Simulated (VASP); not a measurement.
# LiF (Griceite): structure and properties in VASP

What structure does LiF (Griceite) take at this level, and what are its properties? The steps: relaxing cell and atoms (r2SCAN + rVV10), second relaxation, density, ELF and potential (r2SCAN + rVV10), band structure (r2SCAN + rVV10), density of states (r2SCAN + rVV10), optical spectrum (r2SCAN + rVV10), volume scan with r2SCAN + rVV10, fit for r2SCAN + rVV10 and vibrations at Γ (r2SCAN + rVV10). The start is a cell from a database of measured crystal structures.

Main program and level: VASP 6.6.1; r2SCAN with rVV10; plane waves and PAW (Li_sv, F).

Most raw output is cut from this account.

## (1) Set-up

Before any relaxation, the start is as follows. The structure is cubic, space group Fm-3m (No. 225). Conventional cell: a = 4.028 Å, b = 4.028 Å, c = 4.028 Å, α = 90.00°, β = 90.00°, γ = 90.00°. Nearest to Li lie 6 F at 2.01 Å. F has 6 Li at 2.01 Å nearest. Farther neighbours and most contacts between anions are not listed.

## (2) Relaxing cell and atoms (r2SCAN + rVV10)

Properties are meant for the cell that this level of theory prefers, so cell and atoms are relaxed first (ISIF = 3) until forces and stress are small; EDIFFG sets the threshold. r2SCAN adds the kinetic-energy density, costs more than a GGA and is run with LASPH. LUSE_VDW switches on a nonlocal correlation term for dispersion.

INCAR reads:

```
SYSTEM = LiF
PREC = Accurate
ENCUT = 650
EDIFF = 1E-06
NELM = 100
ISMEAR = 0
SIGMA = 0.05
LREAL = .FALSE.
ALGO = Normal
METAGGA = R2SCAN
LUSE_VDW = .TRUE.
IVDW_NL = 2
BPARAM = 11.95
CPARAM = 0.0093
LASPH = .TRUE.
NBANDS = 11
LORBIT = 11
LWAVE = .FALSE.
LCHARG = .FALSE.
KPAR = 2
IBRION = 2
NSW = 60
ISIF = 3
EDIFFG = -0.01
```

POSCAR reads:

```
LiF
1.0
    0.0000000000      2.0140000000      2.0140000000
    2.0140000000      0.0000000000      2.0140000000
    2.0140000000      2.0140000000      0.0000000000
Li F
1 1
Direct
    0.0000000000      0.0000000000      0.0000000000
    0.5000000000      0.5000000000      0.5000000000
```

KPOINTS reads:

```
Automatic mesh
0
Gamma
10 10 10
0 0 0
```

Potentials, in the order of the species: Li_sv and F (PBE family, release 64).

Run with:

```bash
> mpirun -np 2 vasp_std
```

Elapsed: 54 s, on 2 MPI ranks of Intel Xeon 6975P-C (Granite Rapids), shared host; peak memory 0.4 GiB.

The gap is read on the k-mesh alone, so it is an upper bound where the band edges lie off the mesh. The PAW data sets were made with PBE, which is usual practice but a small mismatch for other functionals. The run keeps the 48 symmetry operations of its start, so it cannot find a distortion of lower symmetry.

Relaxation path:

| step | energy less that of the first step (eV) | largest force (eV/Å) | pressure (GPa) | volume (Å³) |
| --- | --- | --- | --- | --- |
| 1 | 0.0000 | 0.0000 | -4.26 | 16.34 |
| 2 | -0.0102 | 0.0000 | -1.87 | 15.83 |
| 3 | -0.0121 | 0.0000 | -0.56 | 15.60 |
| 4 | -0.0123 | 0.0000 | -0.04 | 15.50 |

| conventional cell, symmetrised | before | after | change |
| --- | --- | --- | --- |
| a (Å) | 4.028 | 3.958 | -1.7 % |
| b (Å) | 4.028 | 3.958 | -1.7 % |
| c (Å) | 4.028 | 3.958 | -1.7 % |
| volume (Å³/atom) | 8.17 | 7.75 | -5.1 % |

Final coordinates:

```cif
data_structure
_symmetry_space_group_name_H-M 'P 1'
_symmetry_Int_Tables_number 1
_cell_length_a 2.7986
_cell_length_b 2.7986
_cell_length_c 2.7986
_cell_angle_alpha 60.000
_cell_angle_beta 60.000
_cell_angle_gamma 60.000
_cell_volume 15.50
loop_
_atom_site_label
_atom_site_type_symbol
_atom_site_fract_x
_atom_site_fract_y
_atom_site_fract_z
_atom_site_occupancy
Li1 Li 0.00000 0.00000 0.00000 1
F2 F 0.50000 0.50000 0.50000 1
```

This step gave:

```yaml
electrons: 10
bands: 11
irreducible_k_points: 47
symmetry_operations: 48
free_energy_toten: -11.59 eV
fermi_energy: -1.105 eV
pressure: -0.03832 GPa
metallic: no
valence_top_at_k: 0, 0, 0
conduction_bottom_at_k: 0, 0, 0
least_direct_gap_at_k: 0, 0, 0
scf_cycles_over_all_ionic_steps: 32
gap_on_the_k_mesh: 10.73 eV
least_direct_gap_on_the_k_mesh: 10.73 eV
```

It ends with forces that vanish by symmetry and a pressure of -0.04 GPa. The volume lies -5.1 % from that of the database's start, which holds the thermal and zero-point expansion of its experiment.

## (3) Second relaxation

The basis stayed that of the start cell while the cell moved. A rerun from the cell reached resets it; the error of the finite cutoff stays.

INCAR is that of step 2.

POSCAR reads:

```
LiF
1.0
    0.0000000000      1.9788950195      1.9788950195
    1.9788950195      0.0000000000      1.9788950195
    1.9788950195      1.9788950195      0.0000000000
Li F
1 1
Direct
    0.0000000000      0.0000000000      0.0000000000
    0.5000000000      0.5000000000      0.5000000000
```

KPOINTS is that of step 2.

Run with:

```bash
> mpirun -np 2 vasp_std
```

The job ended after 19 s (2 MPI ranks; peak memory 0.39 GiB).

Little changed from the start: no atom moved by 0.005 Å and no cell edge by 0.1 %.

Numbers from this step:

| Item | Value |
| --- | --- |
| pressure | -0.03136 GPa |
| SCF cycles over all ionic steps | 14 |

It ends with forces that vanish by symmetry and a pressure of -0.03 GPa. The volume moved by under 0.01 %: the run met its threshold at the first step.

## (4) Density, ELF and potential (r2SCAN + rVV10)

A single point on the relaxed cell gives a clean self-consistent state, with density, ELF and potential written out.

INCAR, as its differences from that of step 3:

```diff
@@ -18,7 +18,5 @@
 LWAVE = .FALSE.
-LCHARG = .FALSE.
-KPAR = 2
-IBRION = 2
-NSW = 60
-ISIF = 3
-EDIFFG = -0.01
+LCHARG = .TRUE.
+ISIF = 2
+LELF = .TRUE.
+LVHAR = .TRUE.
```

POSCAR is that of step 3.

KPOINTS is that of step 3.

Run with:

```bash
> mpirun -np 2 vasp_std
```

Elapsed: 14 s, on 2 MPI ranks; peak memory 0.33 GiB; 26 s of CPU time.

This step gave:

```
SCF cycles   : 14
bands        : 12
Fermi energy : -0.965 eV
pressure     : -0.03094 GPa
```

Valence electrons inside each PAW sphere by angular momentum. Sphere charges, by row:

| atom | s (e) | p (e) | d (e) | tot (e) |
| --- | --- | --- | --- | --- |
| Li1 | 2.016 | 0.017 | 0 | 2.032 |
| F2 | 1.727 | 4.447 | 0 | 6.175 |

ELF in the ac plane of the conventional cell at fractional y = 0.000, with atoms of Li and F within 0.2 Å of it. It is the smooth field of the valence electrons, not physical close to the nuclei.

Ten even steps from '0' (0.02) to '9' (0.95), each cell a mean:
```
96027877885028
31015788873002
00002577641000
54200122100135
87620001000478
78740167401688
67850399712787
78850289602787
88730023101578
76410000000257
21001355420012
10004788762000
74016887874016
97127876785039
```
Columns run along a (4.0 Å), rows up along c (4.0 Å), edges of the conventional cell, whose origin can differ from the input's. Atoms in or near the plane, at fractional coordinates: Li at (0.00, 0.00), Li at (0.50, 0.50), F at (0.50, 0.00), F at (0.00, 0.50).

Electrostatic potential energy in the ac plane of the conventional cell at fractional y = 0.000, with atoms of Li and F within 0.2 Å of it. With pseudopotentials it is smooth inside the atoms' cores, unlike the true potential.

Values in eV, 14 rows by 14 columns, each cell a mean:
```
-42 -23  -2   3   4 -18 -46 -50 -37  -5   5   2  -8 -33
-13  -4   1   5   6  -1 -18 -24 -10   3   6   3   0  -8
  1   3   4   6   6   6   4   2   4   6   6   5   3   2
  4   5   6   6   6   5   3   3   4   5   6   6   6   5
-10  -1   5   6   4   1  -2  -4   0   3   5   6   3  -5
-43 -27  -1   5   3  -4 -23 -30 -15   0   4   4 -10 -37
-51 -43 -10   4   1 -13 -42 -51 -30  -4   3   2 -24 -50
-50 -37  -5   5   2  -8 -33 -42 -23  -2   3   4 -18 -46
-24 -10   3   6   3   0  -8 -13  -4   1   5   6  -1 -18
  2   4   6   6   5   3   2   1   3   4   6   6   6   4
  3   4   5   6   6   6   5   4   5   6   6   6   5   3
 -4   0   3   5   6   3  -5 -10  -1   5   6   4   1  -2
-30 -15   0   4   4 -10 -37 -43 -27  -1   5   3  -4 -23
-51 -30  -4   3   2 -24 -50 -51 -43 -10   4   1 -13 -42
```
Columns run along a (4.0 Å; values clipped at the 3rd and 97th percentile), rows up along c (4.0 Å), edges of the conventional cell, whose origin can differ from the input's. Atoms in or near the plane, at fractional coordinates: Li at (0.00, 0.00), Li at (0.50, 0.50), F at (0.50, 0.00), F at (0.00, 0.50).

Valence density in the ac plane of the conventional cell at fractional y = 0.000, with atoms of Li and F within 0.2 Å of it. It is the smooth field of the valence electrons, not physical close to the nuclei.

Values in e/Å³, 14 rows by 14 columns, each cell a mean:
```
 6  2  0  0  1  3  8 10  6  2  0  0  1  4
 1  0  0  0  0  1  3  4  2  1  0  0  0  1
 0  0  0  0  0  0  1  1  1  0  0  0  0  0
 0  0  0  0  0  0  0  0  0  0  0  0  0  0
 2  1  1  0  0  0  0  0  0  0  0  0  1  2
 7  4  1  0  0  0  2  4  1  0  0  1  2  6
13  7  2  0  0  1  6  9  4  0  0  1  4 10
10  6  2  0  0  1  4  6  2  0  0  1  3  8
 4  2  1  0  0  0  1  1  0  0  0  0  1  3
 1  1  0  0  0  0  0  0  0  0  0  0  0  1
 0  0  0  0  0  0  0  0  0  0  0  0  0  0
 0  0  0  0  0  1  2  2  1  1  0  0  0  0
 4  1  0  0  1  2  6  7  4  1  0  0  0  2
 9  4  0  0  1  4 10 13  7  2  0  0  1  6
```
Columns run along a (4.0 Å), rows up along c (4.0 Å), edges of the conventional cell, whose origin can differ from the input's. Atoms in or near the plane, at fractional coordinates: Li at (0.00, 0.00), Li at (0.50, 0.50), F at (0.50, 0.00), F at (0.00, 0.50).

In this run the pressure is -0.03 GPa, small enough to go on.

## (5) Band structure (r2SCAN + rVV10)

Levels along the symmetry lines show where the bands peak and cross; KPOINTS_OPT computes them in the converged potential.

INCAR, as its differences from that of step 4:

```diff
@@ -15,8 +15,6 @@
 LASPH = .TRUE.
-NBANDS = 11
+NBANDS = 17
 LORBIT = 11
 LWAVE = .FALSE.
-LCHARG = .TRUE.
-ISIF = 2
-LELF = .TRUE.
-LVHAR = .TRUE.
+LCHARG = .FALSE.
+KPAR = 2
```

POSCAR is that of step 4.

KPOINTS is that of step 4.

KPOINTS_OPT reads:

```
Line mode
16
Line-mode
Reciprocal
  0.00000000   0.00000000   0.00000000 GAMMA
  0.50000000   0.00000000   0.50000000 X

  0.50000000   0.00000000   0.50000000 X
  0.50000000   0.25000000   0.75000000 W

  0.50000000   0.25000000   0.75000000 W
  0.37500000   0.37500000   0.75000000 K

  0.37500000   0.37500000   0.75000000 K
  0.00000000   0.00000000   0.00000000 GAMMA

  0.00000000   0.00000000   0.00000000 GAMMA
  0.50000000   0.50000000   0.50000000 L

  0.50000000   0.50000000   0.50000000 L
  0.62500000   0.25000000   0.62500000 U

  0.62500000   0.25000000   0.62500000 U
  0.50000000   0.25000000   0.75000000 W

  0.50000000   0.25000000   0.75000000 W
  0.50000000   0.50000000   0.50000000 L

  0.50000000   0.50000000   0.50000000 L
  0.37500000   0.37500000   0.75000000 K

  0.62500000   0.25000000   0.62500000 U
  0.50000000   0.00000000   0.50000000 X
```

Run with:

```bash
> mpirun -np 2 vasp_std
```

The job ended after 35 s (2 MPI ranks; peak memory 0.42 GiB; 68 s of CPU time).

Numbers from this step:

```
bands                             : 17
Fermi energy                      : -0.9823 eV
pressure                          : -0.002767 GPa
least gap on mesh and path        : 10.73 eV
least direct gap on mesh and path : 10.73 eV
valence top at k                  : 0.05, 0.05, 0.1
```

The electronic bands at the labelled points (eV, zero at the valence-band top; v1 is the highest filled band, c1 the lowest empty one):

| point | v3 | v2 | v1 | c1 | c2 |
| --- | --- | --- | --- | --- | --- |
| Γ | 0.00 | 0.00 | 0.00 | 10.73 | 25.97 |
| 0.53 of the way | -1.68 | -0.62 | -0.62 | 13.34 | 19.74 |
| X | -3.25 | -1.09 | -1.09 | 16.54 | 17.64 |
| 0.47 of the way | -3.01 | -1.41 | -0.99 | 16.53 | 17.16 |
| W | -2.26 | -2.26 | -0.85 | 16.64 | 16.64 |
| 0.53 of the way | -2.61 | -1.83 | -0.83 | 16.26 | 16.58 |
| K | -2.71 | -1.68 | -0.81 | 15.96 | 16.57 |
| 0.53 of the way | -1.46 | -0.72 | -0.08 | 12.45 | 18.86 |
| Γ | 0.00 | 0.00 | 0.00 | 10.73 | 25.97 |
| 0.47 of the way | -1.30 | -0.12 | -0.12 | 11.81 | 19.93 |
| L | -2.66 | -0.26 | -0.26 | 12.07 | 18.75 |
| 0.53 of the way | -2.52 | -1.21 | -0.49 | 13.69 | 17.54 |
| U | -2.71 | -1.68 | -0.81 | 15.96 | 16.57 |
| 0.47 of the way | -2.61 | -1.83 | -0.83 | 16.26 | 16.58 |
| W | -2.26 | -2.26 | -0.85 | 16.64 | 16.64 |
| 0.53 of the way | -2.51 | -1.23 | -0.50 | 13.74 | 17.55 |
| L | -2.66 | -0.26 | -0.26 | 12.07 | 18.75 |
| 0.53 of the way | -2.52 | -1.21 | -0.49 | 13.69 | 17.54 |
| K | -2.71 | -1.68 | -0.81 | 15.96 | 16.57 |
| jump to U | -2.71 | -1.68 | -0.81 | 15.96 | 16.57 |
| 0.53 of the way | -3.13 | -1.26 | -1.03 | 16.54 | 17.23 |
| X | -3.25 | -1.09 | -1.09 | 16.54 | 17.64 |

Of the projections kept (Li, F), the largest for each band there; the rest of the weight can lie on other orbitals:

| point | v3 | v2 | v1 | c1 | c2 |
| --- | --- | --- | --- | --- | --- |
| Γ | F 1.00 | F 1.00 | F 1.00 | F 0.52 | - |
| X | F 0.99 | F 0.99 | F 0.99 | F 0.84 | - |
| W | F 0.99 | F 0.99 | F 0.99 | F 0.81 | F 0.81 |
| K | F 0.99 | F 0.98 | F 1.00 | F 0.68 | F 0.82 |
| Γ | F 1.00 | F 1.00 | F 1.00 | F 0.52 | - |
| L | F 0.96 | F 1.00 | F 1.00 | F 0.57 | F 0.73 |

The path finds the gap of the mesh within 0.02 eV, so the mesh comes close to both band edges.

## (6) Density of states (r2SCAN + rVV10)

Here the states are counted by energy and projected on the atoms. The mesh is finer than in the run before.

INCAR, as its differences from that of step 5:

```diff
@@ -5,3 +5,3 @@
 NELM = 100
-ISMEAR = 0
+ISMEAR = -5
 SIGMA = 0.05
@@ -20 +20,2 @@
 KPAR = 2
+NEDOS = 2001
```

POSCAR is that of step 5.

KPOINTS reads:

```
Automatic mesh
0
Gamma
14 14 14
0 0 0
```

Run with:

```bash
> mpirun -np 2 vasp_std
```

Run time: 32 s. Hardware: 2 MPI ranks; peak memory 0.43 GiB.

Numbers from this step:

| Property | Result |
| --- | --- |
| irreducible k-points | 104 |
| Fermi energy | -1.287 eV |
| pressure | 7.95e-5 GPa |
| valence top at k | 0, 0, 0 |

The density of states has structure finer than the step of the table below, so its rows give means over 2 eV, whole bins alone (the curve runs from -12.0 to 18.6 eV). Peaks (eV: height): total -2.5: 3.22, -0.4: 3.59, 12.3: 0.563, 17.1: 1.00; F p -2.5: 2.12, -0.4: 2.90; F s 12.3: 0.0588; Li s -2.5: 0.0464, -0.8: 0.0109, 12.3: 0.0245, 18.5: 0.0261; Li p -2.5: 0.0107, 12.3: 0.0262, 16.8: 0.0565.

States under -12.0 eV and over 18.6 eV are left out. Density of states against energy, zero at the valence-band top; means over each step; values in states/eV/cell:

| energy (eV) | total | F p | F s | Li s | Li p |
| --- | --- | --- | --- | --- | --- |
| -6 | 0 | 0 | 0 | 0 | 0 |
| -4 | 0.0270 | 0.0167 | 2.1e-5 | 2.7e-5 | 2.0e-4 |
| -2 | 1.51 | 1.05 | 0.00331 | 0.0145 | 0.00515 |
| 0 | 1.46 | 1.16 | 5.7e-4 | 0.00189 | 0.00249 |
| 2 | 0 | 0 | 0 | 0 | 0 |
| 4 | 0 | 0 | 0 | 0 | 0 |
| 6 | 0 | 0 | 0 | 0 | 0 |
| 8 | 0 | 0 | 0 | 0 | 0 |
| 10 | 0.00384 | 7.0e-5 | 5.9e-4 | 5.3e-4 | 1.2e-5 |
| 12 | 0.298 | 0.0207 | 0.0320 | 0.0169 | 0.0120 |
| 14 | 0.434 | 0.0569 | 0.0299 | 0.00910 | 0.0248 |
| 16 | 0.423 | 0.0941 | 0.00746 | 0.00251 | 0.0254 |

The gap on this mesh is 10.73 eV. In the top eV of the valence band the largest shares in the PAW spheres are F p 80 %. The rest lies in smaller channels or between the spheres.

## (7) Optical spectrum (r2SCAN + rVV10)

LOPTICS sums transitions from filled to empty bands. NBANDS is raised for it.

INCAR, as its differences from that of step 6:

```diff
@@ -5,3 +5,3 @@
 NELM = 100
-ISMEAR = -5
+ISMEAR = 0
 SIGMA = 0.05
@@ -15,3 +15,3 @@
 LASPH = .TRUE.
-NBANDS = 17
+NBANDS = 21
 LORBIT = 11
@@ -20,2 +20,4 @@
 KPAR = 2
-NEDOS = 2001
+LOPTICS = .TRUE.
+NEDOS = 1500
+CSHIFT = 0.1
```

POSCAR is that of step 6.

KPOINTS is that of step 6.

Run with:

```bash
> mpirun -np 2 vasp_std
```

The job ended after 37 s (2 MPI ranks; peak memory 0.49 GiB; 72 s of CPU time).

These are independent-particle spectra without excitons or local fields, and fine structure depends on the mesh and on CSHIFT.

This step gave:

```
bands        : 21
Fermi energy : -1.122 eV
pressure     : -0.008946 GPa
```

The imaginary dielectric function, xx has structure finer than the step of the table below, so its rows give means over 0.5 eV, whole bins alone (the curve runs from 0 to 25.0 eV). Peaks (eV: height): 12.66: 2.89, 13.37: 2.57, 14.61: 1.71, 18.77: 3.32, 21.60: 3.33, 23.55: 3.20.

Table of imaginary dielectric function, xx by photon energy; means over each step:

| photon energy (eV) | imaginary dielectric function, xx |
| --- | --- |
| 0.5 | 3.2e-4 |
| 1.0 | 6.6e-4 |
| 1.5 | 1.0e-3 |
| 2.0 | 0.00134 |
| 2.5 | 0.00171 |
| 3.0 | 0.00211 |
| 3.5 | 0.00254 |
| 4.0 | 0.00302 |
| 4.5 | 0.00358 |
| 5.0 | 0.00416 |
| 5.5 | 0.00488 |
| 6.0 | 0.00571 |
| 6.5 | 0.00669 |
| 7.0 | 0.00794 |
| 7.5 | 0.00952 |
| 8.0 | 0.0116 |
| 8.5 | 0.0143 |
| 9.0 | 0.0184 |
| 9.5 | 0.0250 |
| 10.0 | 0.0376 |
| 10.5 | 0.0895 |
| 11.0 | 0.389 |
| 11.5 | 0.735 |
| 12.0 | 1.20 |
| 12.5 | 2.39 |
| 13.0 | 2.20 |
| 13.5 | 2.04 |
| 14.0 | 1.78 |
| 14.5 | 1.40 |
| 15.0 | 1.29 |
| 15.5 | 0.912 |
| 16.0 | 0.920 |
| 16.5 | 0.619 |
| 17.0 | 0.567 |
| 17.5 | 0.766 |
| 18.0 | 1.21 |
| 18.5 | 2.11 |
| 19.0 | 2.11 |
| 19.5 | 0.988 |
| 20.0 | 0.734 |
| 20.5 | 0.954 |
| 21.0 | 1.56 |
| 21.5 | 2.93 |
| 22.0 | 2.90 |
| 22.5 | 2.36 |
| 23.0 | 2.31 |
| 23.5 | 2.89 |
| 24.0 | 1.51 |
| 24.5 | 0.670 |

The real dielectric function, xx by photon energy:

| photon energy (eV) | real dielectric function, xx |
| --- | --- |
| 0.0 | 1.95 |
| 0.5 | 1.96 |
| 1.0 | 1.96 |
| 1.5 | 1.96 |
| 2.0 | 1.97 |
| 2.5 | 1.98 |
| 3.0 | 1.99 |
| 3.5 | 2.00 |
| 4.0 | 2.01 |
| 4.5 | 2.03 |
| 5.0 | 2.05 |
| 5.5 | 2.07 |
| 6.0 | 2.10 |
| 6.5 | 2.13 |
| 7.0 | 2.16 |
| 7.5 | 2.21 |
| 8.0 | 2.26 |
| 8.5 | 2.32 |
| 9.0 | 2.40 |
| 9.5 | 2.51 |
| 10.0 | 2.66 |
| 10.5 | 2.91 |
| 11.0 | 3.20 |
| 11.5 | 3.29 |
| 12.0 | 3.46 |
| 12.5 | 3.38 |
| 13.0 | 2.23 |
| 13.5 | 1.30 |
| 14.0 | 1.44 |
| 14.5 | 1.71 |
| 15.0 | 1.31 |
| 15.5 | 1.30 |
| 16.0 | 1.42 |
| 16.5 | 1.36 |
| 17.0 | 1.80 |
| 17.5 | 2.28 |
| 18.0 | 2.41 |
| 18.5 | 2.91 |
| 19.0 | 0.427 |
| 19.5 | 0.914 |
| 20.0 | 1.65 |
| 20.5 | 2.04 |
| 21.0 | 2.66 |
| 21.5 | 2.32 |
| 22.0 | 0.862 |
| 22.5 | 0.570 |
| 23.0 | 0.792 |
| 23.5 | -0.300 |
| 24.0 | -1.14 |
| 24.5 | -0.711 |

The mean of ε2 over directions passes 5 % of its top at 10.80 eV, against a least direct gap of 10.73 eV on this mesh, so absorption sets in close to the direct gap.

## (8) Volume scan with r2SCAN + rVV10

An equation of state needs energies on both sides of the minimum, all on one mesh and cutoff.

INCAR, as its differences from that of step 7:

```diff
@@ -15,3 +15,3 @@
 LASPH = .TRUE.
-NBANDS = 21
+NBANDS = 11
 LORBIT = 11
@@ -20,4 +20,2 @@
 KPAR = 2
-LOPTICS = .TRUE.
-NEDOS = 1500
-CSHIFT = 0.1
+ISIF = 2
```

POSCAR reads:

```
LiF
1.0
    0.0000000000      1.9384980717      1.9384980717
    1.9384980717      0.0000000000      1.9384980717
    1.9384980717      1.9384980717      0.0000000000
Li F
1 1
Direct
    0.0000000000      0.0000000000      0.0000000000
    0.5000000000      0.5000000000      0.5000000000
```

KPOINTS reads:

```
Automatic mesh
0
Gamma
10 10 10
0 0 0
```

Run with:

```bash
> mpirun -np 2 vasp_std
```

It took 21 s on 2 MPI ranks; peak memory 0.39 GiB.

The scan keeps the cell's shape and the fractional positions fixed.

Numbers from this step:

* SCF cycles: 15
* bands: 11
* irreducible k-points: 47
* free energy (TOTEN): -11.56 eV
* Fermi energy: -0.6995 eV
* pressure: 5.890 GPa
* gap on the k-mesh: 11.38 eV
* least direct gap on the k-mesh: 11.38 eV

The pressure here is 5.89 GPa.

## (9) Volume scan with r2SCAN + rVV10 (run 2)

INCAR is that of step 8.

POSCAR reads:

```
LiF
1.0
    0.0000000000      1.9521499164      1.9521499164
    1.9521499164      0.0000000000      1.9521499164
    1.9521499164      1.9521499164      0.0000000000
Li F
1 1
Direct
    0.0000000000      0.0000000000      0.0000000000
    0.5000000000      0.5000000000      0.5000000000
```

KPOINTS is that of step 8.

Run with:

```bash
> mpirun -np 2 vasp_std
```

Run time: 19 s. Hardware: 2 MPI ranks; peak memory 0.39 GiB.

This step gave:

| Property | Result |
| --- | --- |
| SCF cycles | 14 |
| free energy (TOTEN) | -11.58 eV |
| Fermi energy | -0.8457 eV |
| pressure | 3.685 GPa |
| gap on the k-mesh | 11.16 eV |
| least direct gap on the k-mesh | 11.16 eV |

The pressure falls from 5.89 to 3.68 GPa.

The run ends at a pressure of 3.68 GPa.

## (10) Volume scan with r2SCAN + rVV10 (run 3)

INCAR is that of step 9.

POSCAR reads:

```
LiF
1.0
    0.0000000000      1.9656134447      1.9656134447
    1.9656134447      0.0000000000      1.9656134447
    1.9656134447      1.9656134447      0.0000000000
Li F
1 1
Direct
    0.0000000000      0.0000000000      0.0000000000
    0.5000000000      0.5000000000      0.5000000000
```

KPOINTS is that of step 9.

Run with:

```bash
> mpirun -np 2 vasp_std
```

Run time: 19 s. Hardware: 2 MPI ranks; peak memory 0.4 GiB; 37 s of CPU time.

The pressure falls from 3.68 to 1.72 GPa.

The run ends at a pressure of 1.72 GPa.

## (11) Volume scan with r2SCAN + rVV10 (run 4)

INCAR is that of step 10.

POSCAR reads:

```
LiF
1.0
    0.0000000000      1.9788950195      1.9788950195
    1.9788950195      0.0000000000      1.9788950195
    1.9788950195      1.9788950195      0.0000000000
Li F
1 1
Direct
    0.0000000000      0.0000000000      0.0000000000
    0.5000000000      0.5000000000      0.5000000000
```

KPOINTS is that of step 10.

Run with:

```bash
> mpirun -np 2 vasp_std
```

Run time: 19 s. Hardware: 2 MPI ranks; peak memory 0.38 GiB.

The pressure falls from 1.72 to -0.03 GPa.

The run ends at a pressure of -0.03 GPa.

(Continued in part 2 of 2.)

[Lines on the potential files, build, host, timing and source positions are cut from VASP's logs without a mark.]

[Logs are printed without paths, hosts, clocks, repeated set-up lines and the standing remarks that a program may print on its own settings, such as how far it seeks lower states.]

[Hosts, paths, dates, database ids (printed as entryN), source tags and the programs' standing remarks are cut or masked in the printed files.]

[A measured line is paired with the nearest computed mode of its activity, which favours agreement.]

[In band tables of VASP the shares of atoms and orbitals are scaled to a sum of 1 inside the atoms' spheres.]
